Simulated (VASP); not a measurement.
Here is a VASP 6.6.1 calculation.

INCAR

```
PREC = Accurate
ENCUT = 520
EDIFF = 1E-6
ISMEAR = 0
SIGMA = 0.1
LREAL = F
LASPH = T
NELM = 100
ALGO = Fast
ISIF = 2
LWAVE = F
LCHARG = F
GGA = PE
NBANDS = 36
```

Contents of KPOINTS:

```
Automatic mesh
0
Gamma
  4 4 4
```

Contents of POSCAR:

```
TiRh3
1.0
    3.8259703100      0.0000000000      0.0000000000
    0.0000000000      3.8259703100      0.0000000000
    0.0000000000      0.0000000000      3.8259703100
Ti Rh
1 3
Direct
    0.0000000000      0.0000000000      0.0000000000
    0.5000000000      0.5000000000      0.0000000000
    0.5000000000      0.0000000000      0.5000000000
    0.0000000000      0.5000000000      0.5000000000
```

Potentials or basis: VASP PAW PBE potentials, release 64 (Ti_sv, Rh_pv).

Launch:

```console
$ cat potpaw_PBE.64/Ti_sv/POTCAR potpaw_PBE.64/Rh_pv/POTCAR > POTCAR
$ mpirun -np 1 vasp_std > vasp.out
```

Question: What does it give for the band gap on the k mesh?

Answer: None (metal or under the smearing width).

Question: Predict the pressure.

Answer: 3.9 GPa.

Caveat: the k mesh is coarse (spacing up to 0.41 Å⁻¹), so the values aren't converged.

Cost: the PBE single point behind this (4 atoms in its input) took 22 s of wall time on one MPI rank of Intel Xeon Platinum 8559C (Emerald Rapids). The host was shared with other jobs.
